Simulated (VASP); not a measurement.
# C: G0W0 on PBE, by NCSHMEM

C, Fd-3m (no. 227), 2 atoms in the cell. PBE, GW; PAW potentials C_GW (PBE set).

| NCSHMEM | Quasiparticle gap on the mesh (eV) | Gap of the starting point on the mesh (eV) | Quasiparticle gap at the zone centre (eV) | Starting gap at the zone centre (eV) | Gap correction (eV) | Time (s) |
|---|---|---|---|---|---|---|
| default | 5.84 | 4.43 | 7.30 | 5.58 | 1.41 | 8.9 |
| -1 | 5.84 | 4.43 | 7.30 | 5.58 | 1.41 | 9.1 |

Limits: the dielectric constant isn't converged on this mesh.

## Input of the first row

INCAR.step1:
```
SYSTEM = C
PREC = Accurate ; ENCUT = 500
ISMEAR = 0 ; SIGMA = 0.05
LASPH = .True. ; LREAL = .False.
GGA = PE ; ALGO = Normal
EDIFF = 1E-8 ; NELM = 150
LWAVE = .True. ; LCHARG = .False.
KPAR = 4
```

INCAR.step2, as INCAR.step1 but for:
```
- ALGO = Normal
- NELM = 150
+ ALGO = Exact
+ NELM = 1
+ ISTART = 1
+ NBANDS = 76
+ LOPTICS = .True.
```

INCAR.step3:
```
SYSTEM = C
PREC = Accurate ; ENCUT = 500
ISMEAR = 0 ; SIGMA = 0.05
LASPH = .True. ; LREAL = .False.
GGA = PE ; ALGO = EVGW0
NBANDS = 76 ; NBANDSGW = 8
ENCUTGW = 200 ; NOMEGA = 96
PRECFOCK = Fast ; ISTART = 1
LWAVE = .False. ; LCHARG = .False.
NELMGW = 1 ; KPAR = 4
```

KPOINTS:
```
k-points
0
Gamma
  4 4 4
```

POSCAR:
```
C
1.0
    0.0000000000      1.7833700000      1.7833700000
    1.7833700000      0.0000000000      1.7833700000
    1.7833700000      1.7833700000      0.0000000000
C
2
Direct
    0.7500000000      0.7500000000      0.7500000000
    0.5000000000      0.5000000000      0.5000000000
```

Commands (each step's output is kept before the next begins):
```
cat potpaw_PBE.64/C_GW/POTCAR > POTCAR
cp INCAR.step1 INCAR
mpirun -np 4 vasp_std > vasp.out
cp INCAR.step2 INCAR
mpirun -np 4 vasp_std > vasp.out
cp INCAR.step3 INCAR
mpirun -np 4 vasp_std > vasp.out
```

Changes of the last row against the first:
```
(step 3)
+ NCSHMEM = -1
```

VASP 6.6.1 took 8.9 s on 4 cores (Intel Xeon Platinum 8559C (Emerald Rapids)), a shared host.
